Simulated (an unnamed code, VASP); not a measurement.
# NiHO2 (NiHO2 monolayer): VASP beside the unnamed code, part 2 of 2

Aim: how closely do two programs agree when they are given the same cell, functional and k mesh? The cell is taken from a series of runs on this material, whose earlier steps may have relaxed, scaled, displaced or heated it; both programs get it as it stands.

VASP 6.6.1 and the unnamed code.

So far: Starting point; the unnamed code: single point, PBE, DFT+U.

### Step 3. VASP: single point, PBE, DFT+U

Level of this step: PBE, DFT+U (Ni d 8.94 eV), spin-polarised from an antiferromagnetic start; plane waves and PAW (Ni, O, H) (VASP).

The same cell, functional, mesh and smearing now go to VASP, with its own data sets.

Lines of VASP's logs that name or quote its potential files are left out.

INCAR

```
SYSTEM = NiHO2
PREC = Accurate
ENCUT = 520
EDIFF = 1E-06
NELM = 200
ISMEAR = -1
SIGMA = 0.05
LREAL = .FALSE.
ALGO = Normal
GGA = PE
NBANDS = 70
ISPIN = 2
MAGMOM = 1.54 1.59 -1.54 -1.59 -0.57 0.33 0.57 -0.33 0 0.01 -0 -0.01 0 0 -0 -0
LDAU = .TRUE.
LDAUTYPE = 2
LDAUL = 2 -1 -1
LDAUU = 8.94 0 0
LDAUJ = 0 0 0
LDAUPRINT = 1
LASPH = .TRUE.
LMAXMIX = 4
LORBIT = 11
LWAVE = .FALSE.
LCHARG = .FALSE.
ISIF = 2
GGA_COMPAT = .FALSE.
KPAR = 4
```

POSCAR

```
NiHO2
1.0
    2.9785591380      0.0000002890      0.0000000000
   -5.9571192760     10.3180309440      0.0000000000
    0.0000000000      0.0000000000     17.9903920000
Ni O H
4 8 4
Direct
    0.6666670000      0.0833332500      0.4720140000
    0.6666670000      0.3333332500      0.4720140000
    0.6666670000      0.5833332500      0.4720140000
    0.6666670000      0.8333332500      0.4720140000
    0.0000003340      0.2499999170      0.4168890000
    0.0000003340      0.4999999170      0.4168890000
    0.0000003340      0.7499999170      0.4168890000
    0.0000003340      0.9999999170      0.4168890000
    0.3333336660      0.1666665830      0.5284540000
    0.3333336660      0.4166665830      0.5284540000
    0.3333336660      0.6666665830      0.5284540000
    0.3333336660      0.9166665830      0.5284540000
    0.3333336660      0.1666665830      0.5831110000
    0.3333336660      0.4166665830      0.5831110000
    0.3333336660      0.6666665830      0.5831110000
    0.3333336660      0.9166665830      0.5831110000
```

KPOINTS

```
Automatic mesh
0
Gamma
16 4 1
0 0 0
```

The projector-augmented-wave data sets are Ni, O and H (PBE family, release 64).

Launch:

```sh
$ mpirun -np 4 vasp_std
```

Numbers of over 12 decimals in the logs are rounded to 6 here.

The log of the run:

```text
[banner, memory and clock lines left out]
running    4 mpi-ranks, on    1 nodes
 distrk:  each k-point on    1 cores,    4 groups
 distr:  one band on    1 cores,    1 groups

 POSCAR found type information on POSCAR NiO H
 POSCAR found :  3 types and      16 ions
 LDA part: xc-table for (Slater+PW92), standard interpolation
 POSCAR, INCAR and KPOINTS ok, starting setup
 FFT: planning ... GRIDC
 FFT: planning ... GRID_SOFT
 FFT: planning ... GRID
 WAVECAR not read
 entering main loop
       N       E                     dE             d eps       ncg     rms          rms(c)
DAV:   1     0.854054506370E+03    0.85405E+03   -0.38299E+04  6480   0.112E+03
DAV:   2     0.886718699549E+02   -0.76538E+03   -0.69968E+03  7780   0.290E+02
DAV:   3    -0.758096997312E+02   -0.16448E+03   -0.16012E+03  7484   0.147E+02
DAV:   4    -0.815000615793E+02   -0.56904E+01   -0.56650E+01  7498   0.328E+01
DAV:   5    -0.815972441485E+02   -0.97183E-01   -0.97089E-01  7806   0.449E+00    0.571E+01
DAV:   6    -0.708171526102E+02    0.10780E+02   -0.17916E+02  9630   0.207E+02    0.886E+01
DAV:   7    -0.712048044221E+02   -0.38765E+00   -0.51006E+01  8166   0.675E+01    0.426E+01
DAV:   8    -0.724177026087E+02   -0.12129E+01   -0.46993E+01  9470   0.524E+01    0.327E+01
DAV:   9    -0.731583368053E+02   -0.74063E+00   -0.43528E+01  8890   0.236E+01    0.268E+01
DAV:  10    -0.724413959693E+02    0.71694E+00   -0.13747E+01  8654   0.182E+01    0.960E+00
DAV:  11    -0.726364384398E+02   -0.19504E+00   -0.13112E+00  7926   0.904E+00    0.669E+00
DAV:  12    -0.729756998400E+02   -0.33926E+00   -0.16601E+00  8318   0.424E+00    0.833E+00
DAV:  13    -0.730838833668E+02   -0.10818E+00   -0.18029E-01  7642   0.347E+00    0.646E+00
DAV:  14    -0.730459764149E+02    0.37907E-01   -0.10763E+00  9794   0.446E+00    0.423E+00
[...]
DAV:  55    -0.732457592413E+02   -0.44974E-04   -0.14671E-04  8916   0.108E-01    0.144E-01
DAV:  56    -0.732457864380E+02   -0.27197E-04   -0.23629E-04  8440   0.124E-01    0.888E-02
DAV:  57    -0.732458293055E+02   -0.42867E-04   -0.17057E-04  9260   0.104E-01    0.686E-02
DAV:  58    -0.732458725211E+02   -0.43216E-04   -0.58848E-05  8630   0.509E-02    0.738E-02
DAV:  59    -0.732458864201E+02   -0.13899E-04   -0.42193E-05  8532   0.567E-02    0.680E-02
DAV:  60    -0.732459025681E+02   -0.16148E-04   -0.26969E-05  8624   0.463E-02    0.622E-02
DAV:  61    -0.732459094628E+02   -0.68947E-05   -0.10473E-05  7964   0.192E-02    0.631E-02
DAV:  62    -0.732459098254E+02   -0.36266E-06   -0.88687E-07  4808   0.756E-03
   1 F= -.73245910E+02 E0= -.73198468E+02  d E =-.948833E-01  mag=     0.0000
```

Hardware: 4 MPI ranks of Intel Xeon 6975P-C (Granite Rapids), shared host.

Parts of OUTCAR (step 3):

```text
ion  position               nearest neighbor table
   1  0.667  0.083  0.472-   8 1.99   8 1.99   5 1.99   9 2.00   9 2.00  12 2.00   4 2.98   2 2.98
                             4 2.98   2 2.98
   2  0.667  0.333  0.472-   5 1.99   5 1.99   6 1.99  10 2.00  10 2.00   9 2.00   3 2.98   1 2.98
                             1 2.98   3 2.98
   3  0.667  0.583  0.472-   6 1.99   6 1.99   7 1.99  11 2.00  11 2.00  10 2.00   4 2.98   2 2.98
                             2 2.98   4 2.98
   4  0.667  0.833  0.472-   7 1.99   7 1.99   8 1.99  12 2.00  12 2.00  11 2.00   3 2.98   1 2.98
                             3 2.98   1 2.98
   5  0.000  0.250  0.417-   2 1.99   2 1.99   1 1.99
   6  0.000  0.500  0.417-   3 1.99   3 1.99   2 1.99
   7  0.000  0.750  0.417-   4 1.99   4 1.99   3 1.99
   8  0.000  1.000  0.417-   1 1.99   1 1.99   4 1.99
   9  0.333  0.167  0.528-  13 0.98   1 2.00   1 2.00   2 2.00
  10  0.333  0.417  0.528-  14 0.98   2 2.00   2 2.00   3 2.00
  11  0.333  0.667  0.528-  15 0.98   3 2.00   3 2.00   4 2.00
  12  0.333  0.917  0.528-  16 0.98   4 2.00   4 2.00   1 2.00
  13  0.333  0.167  0.583-   9 0.98
  14  0.333  0.417  0.583-  10 0.98
  15  0.333  0.667  0.583-  11 0.98
  16  0.333  0.917  0.583-  12 0.98

  LATTYP: Found a simple orthorhombic cell.
 ALAT       =     2.9785591380
 B/A-ratio  =     3.4641016156
 C/A-ratio  =     6.0399646831

 Subroutine GETGRP returns: Found  2 space group operations
 (whereof  2 operations were pure point group operations)

The static configuration has the point symmetry C_1h.

 Found     23 irreducible k-points:

   k-points           NKPTS =     23   k-points in BZ     NKDIM =     23   number of bands    NBANDS=     70

   dimension x,y,z NGX =    24 NGY =   90 NGZ =  140
   dimension x,y,z NGXF=    48 NGYF=  180 NGZF=  280

   ENCUT  =  520.0 eV  38.22 Ry    6.18 a.u.   5.54 22.15 33.45*2*pi/ulx,y,z

   NELECT =      92.0000    total number of electrons

 k-points in reciprocal lattice and weights: Automatic mesh
   0.00000000  0.00000000  0.00000000       0.016
   0.06250000 -0.00000000  0.00000000       0.062
   0.12500000 -0.00000000  0.00000000       0.062
   0.18750000  0.00000000  0.00000000       0.062
   0.25000000 -0.00000000  0.00000000       0.031
   0.31250000  0.00000000  0.00000000       0.062
   0.37500000  0.00000000  0.00000000       0.062
   0.43750000 -0.00000000  0.00000000       0.062
   0.50000000 -0.00000000  0.00000000       0.016
[...]
0.25000000  0.50000000  0.00000000       0.031
   0.50000000  0.50000000  0.00000000       0.016

atom =   1  type =  1  l = 2

 onsite density matrix

spin component  1

  0.9862  0.0000  0.0000 -0.0014  0.0000
  0.0000  1.0346  0.0046 -0.0000  0.0235
  0.0000  0.0046  0.9858 -0.0000  0.0060
 -0.0014 -0.0000 -0.0000  1.0003 -0.0000
  0.0000  0.0235  0.0060 -0.0000  1.0005

spin component  2

  0.7260 -0.0000 -0.0000 -0.3926 -0.0000
 -0.0000  0.4316 -0.0093 -0.0000 -0.3920
 -0.0000 -0.0093  0.9913  0.0000 -0.0066
 -0.3926 -0.0000  0.0000  0.4269  0.0000
 -0.0000 -0.3920 -0.0066  0.0000  0.7237

 occupancies and eigenvectors

  o =  0.1563  v =  0.0000  0.0000  0.0000  0.0000  0.0000 -0.5674 -0.0000  0.0000 -0.8234  0.0000      0.0000  0.0000  0.0000  0.0000  0.0000  0.0000  0.0000  0.0000  0.0000  0.0000
  o =  0.1592  v =  0.0000  0.0000  0.0000  0.0000  0.0000  0.0000  0.8212  0.0137 -0.0000  0.5704      0.0000  0.0000  0.0000  0.0000  0.0000  0.0000  0.0000  0.0000  0.0000  0.0000
  o =  0.9831  v =  0.0000 -0.1533 -0.8506  0.0000  0.5029  0.0000  0.0000  0.0000  0.0000  0.0000      0.0000  0.0000  0.0000  0.0000  0.0000  0.0000  0.0000  0.0000  0.0000  0.0000
  o =  0.9860  v = -0.9953  0.0000  0.0000 -0.0970  0.0000  0.0000  0.0000  0.0000  0.0000  0.0000      0.0000  0.0000  0.0000  0.0000  0.0000  0.0000  0.0000  0.0000  0.0000  0.0000
  o =  0.9904  v =  0.0000 -0.4446  0.5139  0.0000  0.7336  0.0000  0.0000  0.0000  0.0000  0.0000      0.0000  0.0000  0.0000  0.0000  0.0000  0.0000  0.0000  0.0000  0.0000  0.0000
  o =  0.9914  v =  0.0000  0.0000  0.0000  0.0000  0.0000 -0.0000  0.0313 -0.9993  0.0000 -0.0211      0.0000  0.0000  0.0000  0.0000  0.0000  0.0000  0.0000  0.0000  0.0000  0.0000
  o =  0.9960  v =  0.0000  0.0000  0.0000  0.0000  0.0000  0.0000 -0.5697 -0.0352  0.0000  0.8211      0.0000  0.0000  0.0000  0.0000  0.0000  0.0000  0.0000  0.0000  0.0000  0.0000
[...]
6 -77.6261       7 -77.5816       8 -77.6261       9 -78.7600      10 -78.6064
      11 -78.7600      12 -78.6064      13 -43.0755      14 -42.9702      15 -43.0755
      16 -42.9702

 E-fermi :  -3.3556

 spin component 1
 k-point     1 :       0.0000    0.0000    0.0000
  band No.  band energies     occupation
    ...
     41      -4.7567      1.00000
     42      -4.6808      1.00000
     43      -4.6151      1.00000
     44      -3.9316      0.99999
     45      -3.4861      0.93159
     46      -3.3256      0.35465
     47      -3.0040      0.00088
     48      -2.8384      0.00003
     49      -1.2054      0.00000
     50       0.0264      0.00000
    ...

 k-point     2 :       0.0625   -0.0000    0.0000
  band No.  band energies     occupation
    ...
     41      -4.7686      1.00000
     42      -4.7032      1.00000
     43      -4.5595      1.00000
     44      -3.9109      0.99998
     45      -3.4980      0.94525
     46      -3.3211      0.33424
     47      -3.0756      0.00369
     48      -2.9263      0.00019
     49      -1.1140      0.00000
     50      -0.1700      0.00000
    ...

 k-point     3 :       0.1250   -0.0000    0.0000
  band No.  band energies     occupation
    ...
     41      -4.8653      1.00000
     42      -4.7809      1.00000
     43      -4.4425      1.00000
     44      -3.8727      0.99997
     45      -3.5700      0.98646
     46      -3.3179      0.31996
     47      -3.2268      0.07081
     48      -3.1339      0.01173
     49      -0.8580      0.00000
     50      -0.2413      0.00000
    ...

 k-point     4 :       0.1875    0.0000    0.0000
  band No.  band energies     occupation
    ...
     42      -4.8343      1.00000
     43      -4.4274      1.00000
     44      -3.9320      0.99999
     45      -3.7135      0.99922
     46      -3.4140      0.76288
     47      -3.3416      0.43082
     48      -3.2122      0.05381
     49      -0.4661      0.00000
     50      -0.1671      0.00000
     51       1.2687      0.00000
    ...

 k-point     5 :       0.2500   -0.0000    0.0000
  band No.  band energies     occupation
    ...
     43      -4.5579      1.00000
     44      -4.1456      1.00000
     45      -3.8082      0.99988
     46      -3.4808      0.92444
     47      -3.3708      0.57549
     48      -3.1891      0.03461
     49       0.0235      0.00000
     50       0.0720      0.00000
     51       1.3865      0.00000
     52       1.6120      0.00000
    ...

 k-point     6 :       0.3125    0.0000    0.0000
  band No.  band energies     occupation
    ...
     43      -4.7741      1.00000
     44      -4.2804      1.00000
     45      -3.8576      0.99996
     46      -3.4763      0.91801
     47      -3.3586      0.51493
     48      -3.1665      0.02229
     49       0.3911      0.00000
     50       0.6669      0.00000
     51       1.4452      0.00000
     52       1.6653      0.00000
    ...

  Total        2.9924438      5.2389388     -2.1391753     -0.0000002     -0.7352306      0.0000001
  in kB        8.6714732     15.1813434     -6.1988804     -0.0000006     -2.1305436      0.0000002
  external PRESSURE =       5.8846454 kB  Pullay stress =       0.0000000 kB

  energy-cutoff  :      520.00
  volume of cell :      552.90
      direct lattice vectors                 reciprocal lattice vectors
     2.978559138  0.000000289  0.000000000     0.335732781  0.193835455  0.000000000
    -5.957119276 10.318030944  0.000000000    -0.000000009  0.096917711  0.000000000
     0.000000000  0.000000000 17.990392000     0.000000000  0.000000000  0.055585226

 POSITION                                       TOTAL-FORCE (eV/Angst)
 -----------------------------------------------------------------------------------
      1.48928      0.85984      8.49172        -0.000000      0.015777     -0.943743
      0.00000      3.43934      8.49172        -0.000000      0.228149     -0.910561
     -1.48928      6.01885      8.49172        -0.000000      0.015777     -0.943743
     -2.97856      8.59836      8.49172        -0.000000      0.228149     -0.910561
     -1.48928      2.57951      7.50000         0.000000     -0.168045      0.395564
     -2.97856      5.15901      7.50000        -0.000000      0.184744      0.329570
     -4.46784      7.73852      7.50000         0.000000     -0.168045      0.395564
     -5.95712     10.31803      7.50000        -0.000000      0.184744      0.329570
      0.00000      1.71967      9.50709         0.000000     -0.139384      1.072343
     -1.48928      4.29918      9.50709         0.000000     -0.036044      1.246891
     -2.97856      6.87869      9.50709         0.000000     -0.139384      1.072343
     -4.46784      9.45819      9.50709         0.000000     -0.036044      1.246891
      0.00000      1.71967     10.49040         0.000000     -0.062513     -0.569887
     -1.48928      4.29918     10.49040         0.000000     -0.022684     -0.620177
     -2.97856      6.87869     10.49040         0.000000     -0.062513     -0.569887
     -4.46784      9.45819     10.49040         0.000000     -0.022684     -0.620177
 -----------------------------------------------------------------------------------
    total drift:                               -0.014141      0.000058     -0.003372

  FREE ENERGIE OF THE ION-ELECTRON SYSTEM (eV)
  ---------------------------------------------------
  free  energy   TOTEN  =       -73.2459098254 eV

  energy  without entropy=      -73.1510265472  energy(sigma->0) =      -73.19846819

 total charge
# of ion       s       p       d       tot
------------------------------------------
    1        0.394   0.527   8.273   9.194
    2        0.392   0.531   8.301   9.223
    3        0.394   0.527   8.273   9.194
    4        0.392   0.531   8.301   9.223
    5        1.585   3.273   0.000   4.859
    6        1.586   3.271   0.000   4.857
    7        1.585   3.273   0.000   4.859
    8        1.586   3.271   0.000   4.857
    9        1.560   3.565   0.000   5.126
   10        1.557   3.573   0.000   5.130
   11        1.560   3.565   0.000   5.126
   12        1.557   3.573   0.000   5.130
   13        0.618   0.112   0.000   0.730
   14        0.618   0.112   0.000   0.730
   15        0.618   0.112   0.000   0.730
   16        0.618   0.112   0.000   0.730
--------------------------------------------------
tot         16.621  29.927  33.148  79.697

 magnetization (x)
# of ion       s       p       d       tot
------------------------------------------
    1        0.018   0.002   1.704   1.723
    2        0.011   0.001   1.760   1.773
    3       -0.018  -0.002  -1.704  -1.723
    4       -0.011  -0.001  -1.760  -1.773
    5       -0.004  -0.559   0.000  -0.563
    6        0.006   0.596   0.000   0.602
    7        0.004   0.559   0.000   0.563
    8       -0.006  -0.596   0.000  -0.602
    9        0.009  -0.024   0.000  -0.015
   10        0.002  -0.002   0.000   0.000
   11       -0.009   0.024   0.000   0.015
   12       -0.002   0.002   0.000  -0.000
   13        0.003  -0.000   0.000   0.002
   14       -0.000   0.000   0.000   0.000
   15       -0.003   0.000   0.000  -0.002
   16        0.000  -0.000   0.000  -0.000
--------------------------------------------------
tot          0.000   0.000   0.000   0.000

[... 1 further part left out ...]
```

### Step 4. Differences

Known differences besides the potentials themselves: VASP starts from the moments at which the unnamed code ended; U acts on the PAW sphere in VASP and on atomic orbitals in the unnamed code, so only states and trends compare; the data sets hold 124 valence electrons in the unnamed code (on its default PAW (the set named soft_2) files) and 92 in VASP; the cutoff is 420 eV in the unnamed code and 520 eV in VASP; site moments are counted in spheres of each program's own size. Total energies have different zeros and are not compared.

Both answers:

```tsv
quantity	unnamed code	VASP	difference
moment on Ni2 (μB)	1.59	1.77	-0.18
moment on Ni4 (μB)	-1.59	-1.77	+0.18
moment on Ni1 (μB)	1.54	1.72	-0.18
moment on Ni3 (μB)	-1.54	-1.72	+0.18
moment on O6 (μB)	0.33	0.60	-0.27
moment on O8 (μB)	-0.33	-0.60	+0.27
moment on O5 (μB)	-0.57	-0.56	-0.01
moment on O7 (μB)	0.57	0.56	+0.01
```

VASP's last cycles still show a density residual of 6e-03, so its state may not be settled. Where the cell holds vacuum, a pressure given here is an average over it and none of the material.

### Step 5. Summary of results

```json
{
 "difference in moment on O6 (single point, PBE, DFT+U)": "-0.27 μB"
}
```

What this shows: The difference in moment on O6 is -0.27 μB (single point, PBE, DFT+U). The data sets hold unlike numbers of valence electrons (124 in the unnamed code and 92 in VASP), so part of the differences may come from the potentials. How closely two codes agree says nothing of how well the functional describes the real material.

[Lines on the potential files, build, host, timing and source positions are cut from VASP's logs without a mark.]

[Logs are printed without paths, hosts, clocks, repeated set-up lines and the standing remarks that a program may print on its own settings, such as how far it seeks lower states.]

[Hosts, paths, dates, database ids (printed as entryN), source tags and the programs' standing remarks are cut or masked in the printed files.]

[VASP runs that did not converge can be left out without a line of their own.]
